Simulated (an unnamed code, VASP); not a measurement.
# Cross-check of HfN between VASP and the unnamed code

Wanted: the spread between two codes on one cell, functional and k mesh. The cell is taken from a series of runs on this material, whose earlier steps may have relaxed, scaled, displaced or heated it; both programs get it as it stands.

Calculated with the unnamed code; plane waves, with VASP 6.6.1 beside it; PBEsol.

### Step 1. The structure

It takes space group Fm-3m (No. 225, cubic). Conventional cell: a = 4.502 Å, b = 4.502 Å, c = 4.502 Å, α = 90.00°, β = 90.00°, γ = 90.00°. Hf has 6 N at 2.25 Å nearest. N has 6 Hf at 2.25 Å nearest. Farther neighbours and most contacts between anions are not listed.

Structure file:

```
Hf N
1.0
     0.00000    2.25082    2.25082
     2.25082    0.00000    2.25082
     2.25082    2.25082    0.00000
Hf N
1 1
Cartesian
  0.0000 0.0000 0.0000
  2.2508 2.2508 2.2508
```

### Step 2. The unnamed code: elastic constants, PBEsol

The unnamed code runs on its default PAW (the set named soft_2) files.

Elastic constants are differences of stresses under small strains, so they test the stress and the mesh.

Input file input.yaml:

```yaml
crystal:
  lattice:
    - [0.0, 2.2508222087, 2.2508222087]
    - [2.2508222087, 0.0, 2.2508222087]
    - [2.2508222087, 2.2508222087, 0.0]
  atoms:
    - { symbol: Hf, position: [0.0, 0.0, 0.0] }
    - { symbol: "N", position: [0.5, 0.5, 0.5] }
kpoints:
  mp_grid: { grid: [14, 14, 14] }
hamiltonian:
  xc: pbesol
scf:
  occupations: { method: gaussian, width: 0.05 }
output:
  forces: true
  stress: true
  eigenvalues: true
elastic:
  mode: relaxed_ion
  stencil: two_point
  amplitude: 0.002
```

On the command line:

```bash
$ dft run input.yaml --threads 4 --pin off --max-ram 16384MiB --backend cpu --events-out ev --progress --plain --runs-dir out
```

Numbers of over 12 decimals in the logs are rounded to 6 here.

Log:

```text
Engine: dft, aarch64-unknown-linux-gnu
Pseudopotentials: kind: paw
Pseudopotential: Hf, paw, valence charge 26, recommended cutoff 420 eV (normal), Hf.paw
Pseudopotential: N, paw, valence charge 5, recommended cutoff 420 eV (normal), N.paw
Functional definition: PBEsol
  exchange = pbesol_x
  correlation = pbesol_c
Crystal: 2 atoms, lattice volume = 22.806 Å³
Basis set: ecut = 420 eV, 459 PW (Γ), exchange–correlation on 48×48×48 points (8 copies of the dense FFT grid, shifted against one another)
Bands: 20, of which v1, the nominal top of the filled ones, is band 16 counted from 1 (15 counted from 0)
Symmetry: 48 space group operations
Space group: Fm-3m (ITA 225), of the structure as read, at distance tolerance 2.8e-5 Å
k-points: 104 of 2744
Non-local potential: Hf, projectors of the file, l = 0: 3, l = 1: 2, l = 2: 2, l = 3: 3
Non-local potential: N, projectors of the file, l = 0: 2, l = 1: 2, l = 2: 1
PAW form: soft (Blöchl's): semilocal exchange-correlation on the pseudo side does not see the compensation charge
PAW frozen core: Hf, regenerated for the run's functional, and the local potential with it (the file was generated under x = pbe(κ = 0.804, μ = 0.219515), c = pbe(β = 0.066725))
PAW frozen core: N, regenerated for the run's functional, and the local potential with it (the file was generated under x = pbe(κ = 0.804, μ = 0.219515), c = pbe(β = 0.066725))
PAW one-centre angular grid: Hf, 590 points (default); XC on 64 Gauss nodes
PAW one-centre angular grid: N, 110 points (default); XC on 64 Gauss nodes
Initial density: superposition of atomic densities (neutral atoms: chi_scale 0, normalization atom), corrected by the library's trained network
Initial wavefunctions: pseudopotential atomic-orbital guess
Functional: x = pbesol(κ = 0.804, μ = 0.123457), c = pbesol(β = 0.046)
SCF iter   1: F=—  HF=-15980.249228 eV  |F-HF|=—  |Δ(HF+E_count)|=         —  Δρ=8.41e-3  dr2=1.41e-2  ethr=1.77e-3  ⟨swp⟩=5.2  Hψ=8868  notcnv=0
preconditioner: auto → Kerker (q_TF=auto, 2.872 Å⁻¹)  [metal: Δε(μ)=0.029 eV  Ē_g=19.011 eV  σ=0.050 eV  W_gap=0.30  n_scr=14 (ndim 8)  ℏωp=41.9 eV  f_vac=0.000  D(μ)=0.95/eV (n_scr^D=8)]
SCF iter   2: F=—  HF=-15980.245415 eV  |F-HF|=—  |Δ(HF+E_count)|=   3.81e-3  Δρ=2.41e-3  dr2=9.61e-4  ethr=4.53e-5  ⟨swp⟩=1.9  Hψ=3295  notcnv=0  defer=34
SCF iter   3: F=—  HF=-15980.245196 eV  |F-HF|=—  |Δ(HF+E_count)|=   2.19e-4  Δρ=8.80e-4  dr2=1.19e-4  ethr=3.10e-6  ⟨swp⟩=2.0  Hψ=2407  notcnv=0  defer=34
SCF iter   4: F=—  HF=-15980.245179 eV  |F-HF|=—  |Δ(HF+E_count)|=   1.72e-5  Δρ=3.30e-4  dr2=1.58e-5  ethr=3.83e-7  ⟨swp⟩=2.0  Hψ=3650  notcnv=0  defer=34
SCF iter   5: F=—  HF=-15980.245155 eV  |F-HF|=—  |Δ(HF+E_count)|=   2.35e-5  Δρ=9.42e-5  dr2=1.35e-6  ethr=5.08e-8  ⟨swp⟩=2.2  Hψ=3548  notcnv=0  defer=34
SCF iter   6: F=—  HF=-15980.245159 eV  |F-HF|=—  |Δ(HF+E_count)|=   4.16e-6  Δρ=1.82e-5  dr2=4.67e-8  ethr=4.35e-9  ⟨swp⟩=2.1  Hψ=3528  notcnv=0  defer=34
SCF iter   7: F=—  HF=-15980.245159 eV  |F-HF|=—  |Δ(HF+E_count)|=   7.24e-8  Δρ=4.77e-6  dr2=3.34e-9  ethr=1.51e-10  ⟨swp⟩=2.7  Hψ=3686  notcnv=0  defer=34
SCF iter   8: F=—  HF=-15980.245159 eV  |F-HF|=—  |Δ(HF+E_count)|=  8.82e-10  Δρ=1.69e-6  dr2=4.14e-10  ethr=1.08e-11  ⟨swp⟩=2.0  Hψ=3656  notcnv=0  defer=34
SCF iter   9: F=—  HF=-15980.245159 eV  |F-HF|=—  |Δ(HF+E_count)|=  6.97e-10  Δρ=2.43e-7  dr2=6.75e-12  ethr=1.34e-12  ⟨swp⟩=3.2  Hψ=4332  notcnv=0  defer=34
SCF iter  10: F=—  HF=-15980.245159 eV  |F-HF|=—  |Δ(HF+E_count)|=  5.46e-12  Δρ=3.49e-8  dr2=1.33e-13  ethr=2.18e-14 (applied; sched 1.00e-12)  ⟨swp⟩=2.3  Hψ=3563  notcnv=0  defer=46
[...]
SCF 1 converged in 11 iterations: F = -15980.245159 eV  dr2 = 1.67e-15
  greatest PAW one-centre occupation: 0.998 electrons in one spin orbital (limit 2), on the Hf atom at site 0 (counted from 0), in its partial waves of l = 3
Crystal: 2 atoms, lattice volume = 22.761 Å³
Symmetry: 16 space group operations
k-points: 244 of 2744
Initial density: handed on by an earlier stage of this run
Initial wavefunctions: those handed on with the density
[...]
preconditioner: auto → Kerker (q_TF=auto, 2.872 Å⁻¹)  [metal: Δε(μ)=0.031 eV  Ē_g=19.052 eV  σ=0.050 eV  W_gap=0.34  n_scr=14 (ndim 8)  ℏωp=41.9 eV  f_vac=0.000  D(μ)=0.88/eV (n_scr^D=8)]
[...]
SCF 2 converged in 10 iterations: F = -15980.244991 eV  dr2 = 2.60e-15
Crystal: 2 atoms, lattice volume = 22.852 Å³
[...]
preconditioner: auto → Kerker (q_TF=auto, 2.871 Å⁻¹)  [metal: Δε(μ)=0.025 eV  Ē_g=19.034 eV  σ=0.050 eV  W_gap=0.28  n_scr=14 (ndim 8)  ℏωp=41.8 eV  f_vac=0.000  D(μ)=0.89/eV (n_scr^D=8)]
[...]
SCF 3 converged in 7 iterations: F = -15980.245020 eV  dr2 = 1.04e-14
Symmetry: 8 space group operations
k-points: 428 of 2744
[...]
preconditioner: auto → Kerker (q_TF=auto, 2.872 Å⁻¹)  [metal: Δε(μ)=0.023 eV  Ē_g=19.043 eV  σ=0.050 eV  W_gap=0.25  n_scr=14 (ndim 8)  ℏωp=41.9 eV  f_vac=0.000  D(μ)=0.88/eV (n_scr^D=8)]
[...]
SCF iter   7: F=—  HF=-15980.245158 eV  |F-HF|=—  |Δ(HF+E_count)|=  1.09e-11  Δρ=7.05e-8  dr2=3.78e-13  ethr=5.90e-14 (applied; sched 1.00e-12)  ⟨swp⟩=2.0  Hψ=13971  notcnv=0  defer=194
SCF iter   8: F=-15980.245158 eV  HF=-15980.245158 eV  |F-HF|=0.00e0  |Δ(HF+E_count)|=  7.28e-12  Δρ=1.12e-8  dr2=1.85e-14  ethr=1.00e-12  ⟨swp⟩=4.8  Hψ=33587  notcnv=0
SCF 4 converged in 8 iterations: F = -15980.245158 eV  dr2 = 1.85e-14
iter 1 solved again at ethr=1.29e-11 eV; its pass at ethr=3.10e-3 eV (dr2=4.00e-9 eV) is discarded
SCF iter   1: F=—  HF=-15980.245160 eV  |F-HF|=—  |Δ(HF+E_count)|=         —  Δρ=6.31e-6  dr2=3.85e-9  ethr=1.29e-11  ⟨swp⟩=2.6  Hψ=44537  notcnv=0  defer=193
preconditioner: auto → Kerker (q_TF=auto, 2.872 Å⁻¹)  [metal: Δε(μ)=0.022 eV  Ē_g=19.043 eV  σ=0.050 eV  W_gap=0.24  n_scr=14 (ndim 8)  ℏωp=41.9 eV  f_vac=0.000  D(μ)=0.88/eV (n_scr^D=8)]
SCF iter   2: F=—  HF=-15980.245158 eV  |F-HF|=—  |Δ(HF+E_count)|=   1.73e-6  Δρ=3.72e-6  dr2=1.74e-9  ethr=1.24e-11  ⟨swp⟩=2.1  Hψ=11794  notcnv=0  defer=193
SCF iter   3: F=—  HF=-15980.245158 eV  |F-HF|=—  |Δ(HF+E_count)|=  8.00e-11  Δρ=1.20e-6  dr2=2.39e-10  ethr=5.61e-12  ⟨swp⟩=2.0  Hψ=12983  notcnv=0  defer=193
SCF iter   4: F=—  HF=-15980.245158 eV  |F-HF|=—  |Δ(HF+E_count)|=  1.89e-10  Δρ=4.22e-7  dr2=2.18e-11  ethr=7.70e-13 (applied; sched 1.00e-12)  ⟨swp⟩=2.0  Hψ=14559  notcnv=0  defer=194
SCF iter   5: F=—  HF=-15980.245158 eV  |F-HF|=—  |Δ(HF+E_count)|=  1.82e-12  Δρ=9.81e-8  dr2=1.63e-12  ethr=7.04e-14 (applied; sched 1.00e-12)  ⟨swp⟩=2.0  Hψ=14805  notcnv=0  defer=194
SCF iter   6: F=—  HF=-15980.245158 eV  |F-HF|=—  |Δ(HF+E_count)|=    0.00e0  Δρ=2.61e-8  dr2=1.24e-13  ethr=5.25e-15 (applied; sched 1.00e-12)  ⟨swp⟩=2.0  Hψ=13324  notcnv=0  defer=194
SCF iter   7: F=-15980.245158 eV  HF=-15980.245158 eV  |F-HF|=3.64e-12  |Δ(HF+E_count)|=  1.82e-12  Δρ=5.45e-9  dr2=4.09e-15  ethr=1.00e-12  ⟨swp⟩=4.6  Hψ=31413  notcnv=0
SCF 5 converged in 7 iterations: F = -15980.245158 eV  dr2 = 4.09e-15
SCF converged after 11 iterations
Free energy (F): -15980.245159 eV
Harris-Foulkes:  -15980.245159 eV  (|F-HF|=5.46e-12)
Internal energy: -15980.244068 eV  (E = F + TS)
E sigma→0 (E₀):  -15980.244613 eV
Entropy (-TS):   -0.001092 eV (-0.546 meV/atom)
Fermi energy:    23.968771 eV
--- Per-component energies (eV) ---
  E_band       = 186.842610
  E_kinetic    = 557.409448
  E_local      = -4693.853842  (includes V_loc(G=0)·N_el)
  E_nonlocal   = -1192.587763
  E_hartree    = 2229.792981
  E_xc         = -359.055487
  E_vxc        = -344.582018  (∫ρ·V_xc dr)
  E_paw        = -6929.700290  (= ΣΔE_a)
  E_vpaw       = 1400.870732  (= ΣTr[D̂ρ^β])
  E_aug_tail   = 0.000093  (compensation charges beyond the density's cutoff)
  E_ewald      = -5593.528397
  E_core_change = 1.279190  (= ΣΔE_core)
  E_smearing   = -0.001092  (= −TS)
  E_closure    = 0.000000  (closes the sum)
  Σ components = -15980.245159   (vs F -15980.245159, Δ=0.00e0)
--- Forces (eV/Å), atoms counted from 1 ---
  atom   1  Hf    -0.00000000    -0.00000000    -0.00000000
  atom   2  N      0.00000000    -0.00000000     0.00000000
  max |Σ_I F_I| component: 1.62e-29 eV/Å
--- Stress (GPa, compression-positive) ---
       -0.000094      -0.000000       0.000000
        0.000000      -0.000094       0.000000
       -0.000000       0.000000      -0.000094
  P = ⅓ Tr σ = -0.0001 GPa (-0.001 kbar)
--- Band table (eV; the first three rows and the last of 104) ---
  k-point 0: bands = [... 12 lower, 21.0617, 21.0617, 21.0617, 23.5668, 23.5668, 23.5668, 25.8453, 25.9159]
  k-point 1: bands = [... 12 lower, 20.5275, 20.7398, 20.7398, 23.7257, 23.7483, 23.7483, 26.2223, 26.3243]
  k-point 2: bands = [... 12 lower, 19.4048, 20.0403, 20.0403, 23.9794, 24.2112, 24.2112, 27.1368, 27.3425]
  k-point 103: bands = [... 12 lower, 17.9042, 18.4438, 18.5436, 24.2715, 25.9677, 29.5198, 29.5895, 30.2739]
--- Elastic constants: 2 strain directions × 2 members + reference (group order 48) ---
  dense FFT box of the reference and of every strained cell: 24×24×24
  strains applied: 11, 23; error gains: componentwise 1.00 (the most a stress slope's error grows in a printed constant), spectral 1.73 (1 for all six strains in a standard setting)
  C = ∂σ_k/∂η_j (tension-positive GPa; Voigt order 11 22 33 23 13 12):
       634.132    109.432    109.432      0.000      0.000     -0.000
       109.432    634.132    109.432      0.000      0.000      0.000
       109.432    109.432    634.132      0.000      0.000      0.000
         0.000     -0.000     -0.000    116.645     -0.000     -0.000
         0.000     -0.000      0.000      0.000    116.645     -0.000
        -0.000      0.000      0.000      0.000     -0.000    116.645
  reference stress σ⁰ (GPa):      0.000      0.000      0.000     -0.000      0.000      0.000
  C* (energy form; C + prestress term) asymmetry max|C*_kj − C*_jk| = 2.842e-14 GPa — a small one proves nothing (zero by symmetry where the batch's group is 432, −43m or m−3m); a large one is finite-difference/SCF noise where every solve meets its electron count
  moduli (Voigt/Reuss/Hill, GPa): K = 284.33/284.33/284.33   G = 174.93/149.96/162.44   E = 409.37   ν = 0.260
  mechanically stable: yes (min eigenvalue of sym C = 116.65 GPa)
  strain η (Voigt 11):  stress-route row diagonal C_11 = 634.13 GPa, energy-path curvature d²(F+E_count+ΔE)/dδ²/Ω₀ = 635.07 GPa
         δ    σ_11 (GPa)             F (eV)   n_scf  n_hpsi   n_pw
    -2.000e-3      -1.2810      -15980.2449914      10  110476    459   relax 0 steps, max|allowed force component| 1.97e-30 eV/Å
     2.000e-3       1.2555      -15980.2450201       7   89552    459   relax 0 steps, max|allowed force component| 9.86e-31 eV/Å
  strain η (Voigt 23):  stress-route row diagonal C_44 = 116.65 GPa, energy-path curvature d²(F+E_count+ΔE)/dδ²/Ω₀ = 117.25 GPa
         δ    σ_23 (GPa)             F (eV)   n_scf  n_hpsi   n_pw
    -2.000e-3      -0.2333      -15980.2451584       8  165570    459   relax 0 steps, max|allowed force component| 1.42e-29 eV/Å
     2.000e-3       0.2333      -15980.2451584       7  151753    459   relax 0 steps, max|allowed force component| 4.73e-30 eV/Å
```

The job ended after 8.6 s (4 threads of Arm Neoverse V2, shared host; peak memory 0.48 GiB).

In the SCF lines HF is the Harris–Foulkes energy and dr2 the Hartree energy of the density residual, in eV; the loop may stop once dr2 is under the threshold and the program's other checks hold. Hψ counts applications of the Hamiltonian.

(Continued in part 2 of 2.)

[Lines on the potential files, build, host, timing and source positions are cut from VASP's logs without a mark.]

[Logs are printed without paths, hosts, clocks, repeated set-up lines and the standing remarks that a program may print on its own settings, such as how far it seeks lower states.]

[Hosts, paths, dates, database ids (printed as entryN), source tags and the programs' standing remarks are cut or masked in the printed files.]

[VASP runs that did not converge can be left out without a line of their own.]
